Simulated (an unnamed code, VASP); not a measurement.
# Cross-check of GaAs between VASP and the unnamed code

One calculation is typed for both programs; each brings its own data sets. How far apart do they land? The cell is taken from a series of runs on this material, whose earlier steps may have relaxed, scaled, displaced or heated it; both programs get it as it stands.

Main program and level: unnamed code; plane waves, with VASP 6.6.1 beside it; PBE.

**1. Starting point**

It takes space group R3m (No. 160, trigonal). Conventional cell: a = 3.941 Å, b = 3.941 Å, c = 10.083 Å, α = 90.00°, β = 90.00°, γ = 120.00°. Ga has 4 As at 2.44 to 2.48 Å nearest. Nearest to As lie 4 Ga at 2.44 to 2.48 Å. Farther neighbours are not listed.

**2. VASP: zone-centre phonons, PBE**

Second derivatives magnify differences that forces hide, and they need a tight electronic threshold.

Lines of VASP's logs that name or quote its potential files are left out.

INCAR reads:

```
SYSTEM = GaAs
PREC = Accurate
ENCUT = 500
EDIFF = 1E-08
NELM = 120
ISMEAR = 0
SIGMA = 0.01
LREAL = .FALSE.
ALGO = Normal
GGA = PE
NBANDS = 15
LORBIT = 11
LWAVE = .FALSE.
LCHARG = .FALSE.
ISIF = 2
IBRION = 8
LASPH = .TRUE.
GGA_COMPAT = .FALSE.
EFERMI = MIDGAP
KPAR = 2
```

POSCAR reads:

```
GaAs
1.0
    0.0825973113      2.8693560763      2.8693560763
    2.8693560763      0.0825973113      2.8693560763
    2.8693560763      2.8693560763      0.0825973113
Ga As
1 1
Direct
    0.9980237010      0.9980237010      0.9980237010
    0.7519762990      0.7519762990      0.7519762990
```

KPOINTS reads:

```
Automatic mesh
0
Gamma
12 12 12
0 0 0
```

Potentials, in the order of the species: Ga_d and As (PBE family, release 64).

Run with:

```console
mpirun -np 2 vasp_std
```

Numbers of over 12 decimals in the logs are rounded to 6 here.

The log of the run:

```text
[banner, memory and clock lines left out]
running    2 mpi-ranks, on    1 nodes
 distrk:  each k-point on    1 cores,    2 groups
 distr:  one band on    1 cores,    1 groups

 POSCAR found type information on POSCAR GaAs
 POSCAR found :  2 types and       2 ions
 LDA part: xc-table for (Slater+PW92), standard interpolation
 POSCAR, INCAR and KPOINTS ok, starting setup
 FFT: planning ... GRIDC
 FFT: planning ... GRID_SOFT
 FFT: planning ... GRID
 WAVECAR not read
 entering main loop
       N       E                     dE             d eps       ncg     rms          rms(c)
DAV:   1     0.823482142199E+02    0.82348E+02   -0.88742E+03  5781   0.162E+03
DAV:   2    -0.199608396541E+01   -0.84344E+02   -0.80665E+02  6426   0.314E+02
DAV:   3    -0.829629212787E+01   -0.63002E+01   -0.62759E+01  6867   0.688E+01
DAV:   4    -0.839304109177E+01   -0.96749E-01   -0.96722E-01  6954   0.950E+00
DAV:   5    -0.839447771238E+01   -0.14366E-02   -0.14366E-02  7147   0.103E+00    0.290E+00
DAV:   6    -0.825120259366E+01    0.14328E+00   -0.22509E-01  8753   0.843E+00    0.175E+00
DAV:   7    -0.823098610950E+01    0.20216E-01   -0.67656E-02  7106   0.195E+00    0.560E-01
DAV:   8    -0.823179990818E+01   -0.81380E-03   -0.10652E-02  7112   0.122E+00    0.112E-01
DAV:   9    -0.823220180938E+01   -0.40190E-03   -0.99290E-04  6769   0.382E-01    0.517E-02
DAV:  10    -0.823226387672E+01   -0.62067E-04   -0.75510E-05  7551   0.939E-02    0.277E-02
DAV:  11    -0.823231309903E+01   -0.49222E-04   -0.68921E-05  6461   0.668E-02    0.278E-03
DAV:  12    -0.823231353504E+01   -0.43601E-06   -0.16675E-06  7283   0.190E-02    0.150E-03
DAV:  13    -0.823231370862E+01   -0.17358E-06   -0.48951E-07  6720   0.494E-03    0.606E-04
DAV:  14    -0.823231370782E+01    0.79672E-09   -0.15539E-08  6804   0.974E-04
   1 F= -.82323137E+01 E0= -.82323137E+01  d E =-.274675-127
 Linear response reoptimize wavefunctions to high precision
DAV:   1    -0.823231375912E+01   -0.51294E-07   -0.46539E-09  6650   0.682E-04
DAV:   2    -0.823231375912E+01   -0.59117E-11   -0.17414E-10  4648   0.102E-04
 Linear response DOF=           2
 Linear response progress:
  Degree of freedom:   1/  2
       N       E                     dE             d eps       ncg     rms          rms(c)
RMM:   1    -0.164505617259E+00   -0.16451E+00    0.79951E-02 18109   0.807E+00
RMM:   2    -0.163146971908E+00    0.13586E-02   -0.24816E-02 27602   0.137E+00    0.422E-02
RMM:   3    -0.163454002913E+00   -0.30703E-03   -0.35176E-03 28900   0.412E-01    0.273E-02
RMM:   4    -0.163296433532E+00    0.15757E-03   -0.17178E-03 30441   0.183E-01    0.903E-03
RMM:   5    -0.163281406743E+00    0.15027E-04   -0.38994E-05 30177   0.459E-02    0.420E-03
RMM:   6    -0.163297029713E+00   -0.15623E-04   -0.50142E-06 28905   0.178E-02    0.540E-04
RMM:   7    -0.163294467693E+00    0.25620E-05    0.51384E-06 29947   0.732E-03    0.334E-04
RMM:   8    -0.163297266375E+00   -0.27987E-05    0.38097E-06 29117   0.312E-03    0.107E-04
RMM:   9    -0.163298882058E+00   -0.16157E-05    0.13941E-06 29549   0.135E-03    0.227E-05
RMM:  10    -0.163299023132E+00   -0.14107E-06    0.13973E-06 30270   0.615E-04    0.131E-05
RMM:  11    -0.163299261475E+00   -0.23834E-06    0.66584E-07 28110   0.285E-04    0.610E-06
RMM:  12    -0.163299198888E+00    0.62587E-07    0.51442E-07 30144   0.135E-04    0.345E-06
RMM:  13    -0.163299276232E+00   -0.77343E-07    0.27872E-07 29879   0.649E-05    0.124E-06
RMM:  14    -0.163299291685E+00   -0.15453E-07    0.17621E-07 29351   0.339E-05    0.958E-07
RMM:  15    -0.163299306602E+00   -0.14918E-07    0.10094E-07 27714   0.178E-05    0.417E-07
RMM:  16    -0.163299316310E+00   -0.97079E-08    0.69265E-08 23486   0.106E-05    0.973E-08
 first order change of Fermi-energy  -0.87633E+00
 force on displaced ion       1 direction 1 :  -9.492   0.252   0.252
 Linear response progress:
  Degree of freedom:   2/  2
       N       E                     dE             d eps       ncg     rms          rms(c)
RMM:   1    -0.442296033641E-01   -0.44230E-01    0.63028E-02 31914   0.150E+00
RMM:   2    -0.434827130196E-01    0.74689E-03   -0.41095E-03 25638   0.389E-01    0.807E-02
RMM:   3    -0.435112470721E-01   -0.28534E-04   -0.31580E-04 28872   0.122E-01    0.458E-02
RMM:   4    -0.437911346946E-01   -0.27989E-03   -0.40704E-05 28896   0.551E-02    0.458E-03
RMM:   5    -0.438055535301E-01   -0.14419E-04   -0.28481E-06 29603   0.155E-02    0.239E-03
RMM:   6    -0.437936303656E-01    0.11923E-04   -0.11927E-06 28428   0.540E-03    0.696E-04
RMM:   7    -0.437922757184E-01    0.13546E-05   -0.53653E-08 28222   0.209E-03    0.198E-04
RMM:   8    -0.437917866021E-01    0.48912E-06   -0.36634E-08 27800   0.885E-04    0.513E-05
RMM:   9    -0.437916425606E-01    0.14404E-06   -0.11414E-08 29109   0.339E-04    0.216E-05
RMM:  10    -0.437915691787E-01    0.73382E-07   -0.72308E-09 28025   0.128E-04    0.510E-06
RMM:  11    -0.437915964610E-01   -0.27282E-07   -0.55286E-09 28845   0.491E-05    0.157E-06
RMM:  12    -0.437915924032E-01    0.40578E-08   -0.65707E-09 28583   0.214E-05    0.601E-07
 first order change of Fermi-energy   0.87683E+00
 force on displaced ion       2 direction 1 :  -9.481   0.243   0.243
 Linear response finished
```

From OUTCAR (step 2):

```text
ion  position               nearest neighbor table
   1  0.998  0.998  0.998-   2 2.44   2 2.44   2 2.44   2 2.48
   2  0.752  0.752  0.752-   1 2.44   1 2.44   1 2.44   1 2.48

  LATTYP: Found a trigonal (rhomboedric) cell.
 ALAT       =     4.0587228165
 COS(alpha) =     0.5285670151

 Subroutine GETGRP returns: Found  6 space group operations
 (whereof  6 operations were pure point group operations)

The static configuration has the point symmetry C_3v.

 Found    189 irreducible k-points:

   k-points           NKPTS =    189   k-points in BZ     NKDIM =    189   number of bands    NBANDS=     15

   dimension x,y,z NGX =    30 NGY =   30 NGZ =   30
   dimension x,y,z NGXF=    60 NGYF=   60 NGZF=   60

   ENCUT  =  500.0 eV  36.75 Ry    6.06 a.u.   7.40  7.40  7.40*2*pi/ulx,y,z

   NELECT =      18.0000    total number of electrons

 k-points in reciprocal lattice and weights: Automatic mesh
   0.00000000  0.00000000  0.00000000       0.001
   0.08333333  0.00000000  0.00000000       0.003
   0.16666667  0.00000000  0.00000000       0.003
   0.25000000  0.00000000  0.00000000       0.003
   0.33333333  0.00000000 -0.00000000       0.003
   0.41666667  0.00000000 -0.00000000       0.003
   0.50000000  0.00000000  0.00000000       0.002
   0.08333333  0.08333333  0.00000000       0.003
   0.16666667  0.08333333 -0.00000000       0.007
[...]
-0.41666667  0.50000000  0.41666667       0.003
   0.50000000  0.50000000  0.50000000       0.001

 average (electrostatic) potential at core
       1 -66.3970       2 -50.3313

  Total        0.9756369      0.9756369      0.9756369     -0.4643410     -0.4643410     -0.4643410
  in kB       34.5763669     34.5763669     34.5763669    -16.4561480    -16.4561480    -16.4561480
  external PRESSURE =      34.5763669 kB  Pullay stress =       0.0000000 kB

  energy-cutoff  :      500.00
  volume of cell :       45.21
      direct lattice vectors                 reciprocal lattice vectors
     0.082597311  2.869356076  2.869356076    -0.181965658  0.176874157  0.176874157
     2.869356076  0.082597311  2.869356076     0.176874157 -0.181965658  0.176874157
     2.869356076  2.869356076  0.082597311     0.176874157  0.176874157 -0.181965658

 POSITION                                       TOTAL-FORCE (eV/Angst)
 -----------------------------------------------------------------------------------
      5.80980      5.80980      5.80980        -0.000627     -0.000627     -0.000627
      4.37749      4.37749      4.37749         0.000627      0.000627      0.000627
 -----------------------------------------------------------------------------------
    total drift:                                0.000285      0.000285      0.000285

 Eigenvectors and eigenvalues of the dynamical matrix
 ----------------------------------------------------

   1 f  =    8.116387 THz    50.996763 2PiTHz  270.733526 cm-1    33.566664 meV
             X         Y         Z           dx          dy          dz
      5.809805  5.809805  5.809805    -0.244197   -0.341045    0.585242
      4.377487  4.377487  4.377487     0.235345    0.328683   -0.564029

   2 f  =    8.116387 THz    50.996763 2PiTHz  270.733526 cm-1    33.566664 meV
             X         Y         Z           dx          dy          dz
      5.809805  5.809805  5.809805    -0.534792    0.478876    0.055916
      4.377487  4.377487  4.377487     0.515408   -0.461519   -0.053889

   3 f  =    7.800606 THz    49.012650 2PiTHz  260.200194 cm-1    32.260698 meV
             X         Y         Z           dx          dy          dz
      5.809805  5.809805  5.809805     0.415453    0.415453    0.415453
      4.377487  4.377487  4.377487    -0.400914   -0.400914   -0.400914

   4 f/i=    0.001302 THz     0.008181 2PiTHz    0.043429 cm-1     0.005385 meV
             X         Y         Z           dx          dy          dz
      5.809805  5.809805  5.809805     0.400914    0.400914    0.400914
      4.377487  4.377487  4.377487     0.415453    0.415453    0.415453

   5 f/i=    0.003898 THz     0.024490 2PiTHz    0.130011 cm-1     0.016119 meV
             X         Y         Z           dx          dy          dz
      5.809805  5.809805  5.809805    -0.269800   -0.296587    0.566386
      4.377487  4.377487  4.377487    -0.279947   -0.307741    0.587688

   6 f/i=    0.003898 THz     0.024490 2PiTHz    0.130011 cm-1     0.016119 meV
             X         Y         Z           dx          dy          dz
      5.809805  5.809805  5.809805    -0.498237    0.482772    0.015465
      4.377487  4.377487  4.377487    -0.516976    0.500929    0.016047

 ELASTIC MODULI CONTR FROM IONIC RELAXATION (kBar)
 Direction    XX          YY          ZZ          XY          YZ          ZX
 --------------------------------------------------------------------------------
 XX          -5.1212     -4.5633     -4.5633     11.4519     23.6043     12.1535
 YY          -4.5633     -5.1212     -4.5633     12.1535     11.4519     23.6043
 ZZ          -4.5633     -4.5633     -5.1212     23.6043     12.1535     11.4519
 XY          11.4519     12.1535     23.6043   -219.0222     31.2969     31.2969
 YZ          23.6043     11.4519     12.1535     31.2969   -219.0222     31.2969
 ZX          12.1535     23.6043     11.4519     31.2969     31.2969   -219.0222
 --------------------------------------------------------------------------------
```

**3. The unnamed code: zone-centre phonons, PBE**

The unnamed code runs on its PAW soft_1 files.

The same cell, functional and mesh now go to the unnamed code, which takes its cutoff from its data sets.

input.yaml reads:

```yaml
crystal:
  lattice:
    - [0.0825973113, 2.8693560763, 2.8693560763]
    - [2.8693560763, 0.0825973113, 2.8693560763]
    - [2.8693560763, 2.8693560763, 0.0825973113]
  atoms:
    - { symbol: Ga, position: [-0.001976299, -0.001976299, -0.001976299] }
    - { symbol: As, position: [0.751976299, 0.751976299, 0.751976299] }
kpoints:
  mp_grid: { grid: [12, 12, 12] }
hamiltonian:
  xc: pbe
  pseudopotentials: { kind: paw, paw: { folder: soft_1 } }
scf:
  occupations: { method: fixed }
output:
  eigenvalues: true
phonons:
  method: dfpt
```

Run with:

```console
dft run input.yaml --threads 4 --pin off --max-ram 10240MiB --backend cpu --events-out ev --progress --plain --runs-dir out
```

The log of the run:

```text
Engine: dft, aarch64-unknown-linux-gnu
Pseudopotentials: kind: paw
Pseudopotential: Ga, paw, valence charge 13, recommended cutoff 420 eV (normal), soft_1/Ga.paw
Pseudopotential: As, paw, valence charge 15, recommended cutoff 420 eV (normal), soft_1/As.paw
Functional definition: PBE
  parameter kappa = 0.804
  parameter beta = 0.066725
  exchange = pbe_x(kappa = kappa, mu = beta*pi^2/3)
  correlation = pbe_c(beta = beta)
Crystal: 2 atoms, lattice volume = 45.208 Å³
Basis set: ecut = 420 eV, 893 PW (Γ), exchange–correlation on 60×60×60 points (8 copies of the dense FFT grid, shifted against one another)
Bands: 18, of which v1, the nominal top of the filled ones, is band 14 counted from 1 (13 counted from 0)
Symmetry: 6 space group operations
k-points: 476 of 1728 (irreducible under 2 space group operations, time reversal used)
Non-local potential: Ga, projectors of the file, l = 0: 2, l = 1: 2, l = 2: 3, l = 3: 1
Non-local potential: As, projectors of the file, l = 0: 2, l = 1: 2, l = 2: 3, l = 3: 1
PAW form: soft (Blöchl's): semilocal exchange-correlation on the pseudo side does not see the compensation charge
PAW one-centre angular grid: Ga, 590 points (default); XC on 64 Gauss nodes
PAW one-centre angular grid: As, 590 points (default); XC on 64 Gauss nodes
Initial density: superposition of atomic densities (chi_scale 0.1, normalization cell, long waves kept (reshape's long-wave potential 0.00 eV rms))
Initial wavefunctions: pseudopotential atomic-orbital guess
Functional: x = pbe(κ = 0.804, μ = 0.219515), c = pbe(β = 0.066725)
SCF iter   1: F=—  HF=-8639.918776 eV  |F-HF|=—  |Δ(HF+E_count)|=         —  Δρ=4.38e-2  dr2=4.88e-1  ethr=3.10e-3  ⟨swp⟩=4.7  Hψ=36562  notcnv=0  defer=863
preconditioner: auto → none  [insulator: Δε(μ)=0.366 eV  Ē_g=15.720 eV  n_scr=14 (ndim 8)  ℏωp=23.4 eV  f_vac=0.001  ε∞_Penn≈3.2]
SCF iter   2: F=—  HF=-8639.844617 eV  |F-HF|=—  |Δ(HF+E_count)|=   7.42e-2  Δρ=1.86e-2  dr2=8.74e-2  ethr=1.74e-3  ⟨swp⟩=2.0  Hψ=13401  notcnv=0  defer=879
SCF iter   3: F=—  HF=-8639.839029 eV  |F-HF|=—  |Δ(HF+E_count)|=   5.59e-3  Δρ=6.03e-3  dr2=9.63e-3  ethr=3.12e-4  ⟨swp⟩=2.0  Hψ=13883  notcnv=0  defer=901
SCF iter   4: F=—  HF=-8639.831411 eV  |F-HF|=—  |Δ(HF+E_count)|=   7.62e-3  Δρ=9.00e-4  dr2=1.34e-4  ethr=3.44e-5  ⟨swp⟩=2.5  Hψ=14067  notcnv=0  defer=946
SCF iter   5: F=—  HF=-8639.831506 eV  |F-HF|=—  |Δ(HF+E_count)|=   9.45e-5  Δρ=2.40e-4  dr2=1.53e-5  ethr=4.77e-7  ⟨swp⟩=2.0  Hψ=16144  notcnv=0  defer=947
SCF iter   6: F=—  HF=-8639.831513 eV  |F-HF|=—  |Δ(HF+E_count)|=   6.87e-6  Δρ=6.51e-5  dr2=1.31e-6  ethr=5.48e-8  ⟨swp⟩=2.0  Hψ=15232  notcnv=0  defer=823
SCF iter   7: F=—  HF=-8639.831513 eV  |F-HF|=—  |Δ(HF+E_count)|=   5.09e-7  Δρ=1.13e-5  dr2=4.30e-8  ethr=4.66e-9  ⟨swp⟩=2.0  Hψ=15232  notcnv=0
SCF iter   8: F=—  HF=-8639.831513 eV  |F-HF|=—  |Δ(HF+E_count)|=   6.77e-8  Δρ=1.83e-6  dr2=1.28e-9  ethr=1.54e-10  ⟨swp⟩=2.0  Hψ=15232  notcnv=0
SCF iter   9: F=—  HF=-8639.831513 eV  |F-HF|=—  |Δ(HF+E_count)|=   2.43e-9  Δρ=5.11e-7  dr2=1.02e-10  ethr=1.00e-12  ⟨swp⟩=8.6  Hψ=55269  notcnv=0
SCF iter  10: F=-8639.831513 eV  HF=-8639.831513 eV  |F-HF|=1.82e-12  |Δ(HF+E_count)|=  3.20e-10  Δρ=7.15e-8  dr2=3.59e-12  ethr=1.00e-12  ⟨swp⟩=6.0  Hψ=38758  notcnv=0
SCF 1 converged in 10 iterations: F = -8639.831513 eV  dr2 = 3.59e-12
  greatest PAW one-centre occupation: 0.999 electrons in one spin orbital (limit 2), on the As atom at site 1 (counted from 0), in its partial waves of l = 2
DFPT response loops at Γ: preconditioner auto → none (the input reference at scf.mixing.eps_inf says where Resta's filter doesn't serve); β = 0.50; Broyden in place of MSR1
SCF converged after 10 iterations
Free energy (F): -8639.831513 eV
Harris-Foulkes:  -8639.831513 eV  (|F-HF|=1.82e-12)
Internal energy: -8639.831513 eV  (E = F + TS)
E sigma→0 (E₀):  -8639.831513 eV
Fermi energy:    8.040107 eV
--- Per-component energies (eV) ---
  E_band       = -319.429390
  E_kinetic    = 209.918182
  E_local      = -3658.506459  (includes V_loc(G=0)·N_el)
  E_nonlocal   = -486.299912
  E_hartree    = 2132.279419
  E_xc         = -134.000010
  E_vxc        = -130.087321  (∫ρ·V_xc dr)
  E_paw        = -4004.786460  (= ΣΔE_a)
  E_vpaw       = -519.012498  (= ΣTr[D̂ρ^β])
  E_aug_tail   = -0.000208  (compensation charges beyond the density's cutoff)
  E_ewald      = -2698.436065
  E_smearing   = -0.000000  (= −TS)
  E_closure    = 0.000000  (closes the sum)
  Σ components = -8639.831513   (vs F -8639.831513, Δ=0.00e0)
--- Band table (eV; the first three rows and the last of 476) ---
  k-point 0: bands = [... 10 lower, -4.8044, 7.6557, 8.0401, 8.0401, 8.3754, 11.4351, 11.8208, 11.8208]
  k-point 1: bands = [... 10 lower, -4.7203, 6.7617, 7.6122, 7.9172, 9.1746, 11.6528, 11.9374, 11.9891]
  k-point 2: bands = [... 10 lower, -4.4754, 5.2873, 7.3411, 7.6291, 9.4245, 11.9804, 12.3514, 12.7502]
  k-point 475: bands = [... 10 lower, -3.2078, 1.2090, 6.9969, 6.9969, 9.3449, 12.7721, 12.7721, 15.8819]
--- Phonons (Γ-DFPT): 2 representative perturbations + reference, on 476 of 1728 k-points (Σ response iterations 6) ---
  k mesh reduced under 2 symmetry operations, with k and −k counted as one. Each operation leaves every solved perturbation unchanged. A smaller set is not used because it would not reduce the number of displacements times k-points to solve
  ASR residual: 6.780e-5 → 0.000e0 eV/Å²; symmetrization residual: 3.359e-6 eV/Å²
  ASR residual per site (eV/Å²): 6.78e-5 4.19e-5
  Γ frequencies (cm⁻¹): 0.00 0.00 0.00 259.22 269.73 269.73
  non-analytic LO–TO correction: not included (Born effective charges unavailable; polar crystals: no LO–TO splitting at Γ)
```

Run time: 39 s. Hardware: 4 threads of Arm Neoverse V1, shared host; peak memory 1.4 GiB.

Reading the cycles: dr2 is the Hartree energy of the density residual (eV), the measure of convergence; HF is the Harris–Foulkes estimate of the energy, which meets the free energy F at convergence.

**4. Side by side**

Known differences besides the potentials themselves: fixed occupations in the unnamed code, narrow Gaussian smearing in VASP; the data sets hold 28 valence electrons in the unnamed code (on its PAW soft_1 files) and 18 in VASP; the cutoff is 420 eV in the unnamed code and 500 eV in VASP. Total energies have different zeros and are not compared.

The two programs side by side:

```csv
quantity,unnamed code,VASP,difference
optical mode 1 (cm⁻¹),259.2,260.2,-0.38 %
optical mode 2 to 3 (cm⁻¹),269.7,270.7,-0.37 %
```

Modes are paired by rising frequency, not by their patterns, so a pair may set unlike modes beside each other; they are those without the splitting of longitudinal modes.

**5. Outcome**

```yaml
r_m_s_difference_of_the_optical_zone_centre_modes_each_program_s_sorted_by_frequency_zone_centre_phonons_pbe: 1.00 cm⁻¹
```

What this shows: The r.m.s. difference of the optical zone-centre modes, each program's sorted by frequency is 1.00 cm⁻¹ (zone-centre phonons, PBE). The data sets hold unlike numbers of valence electrons (28 in the unnamed code and 18 in VASP), so part of the differences may come from the potentials. Such differences can come from data sets, numerical settings and the points named under the comparisons, not from the functional's error against experiment.

[Lines on the potential files, build, host, timing and source positions are cut from VASP's logs without a mark.]

[Logs are printed without paths, hosts, clocks, repeated set-up lines and the standing remarks that a program may print on its own settings, such as how far it seeks lower states.]

[Hosts, paths, dates, database ids (printed as entryN), source tags and the programs' standing remarks are cut or masked in the printed files.]

[VASP runs that did not converge can be left out without a line of their own.]
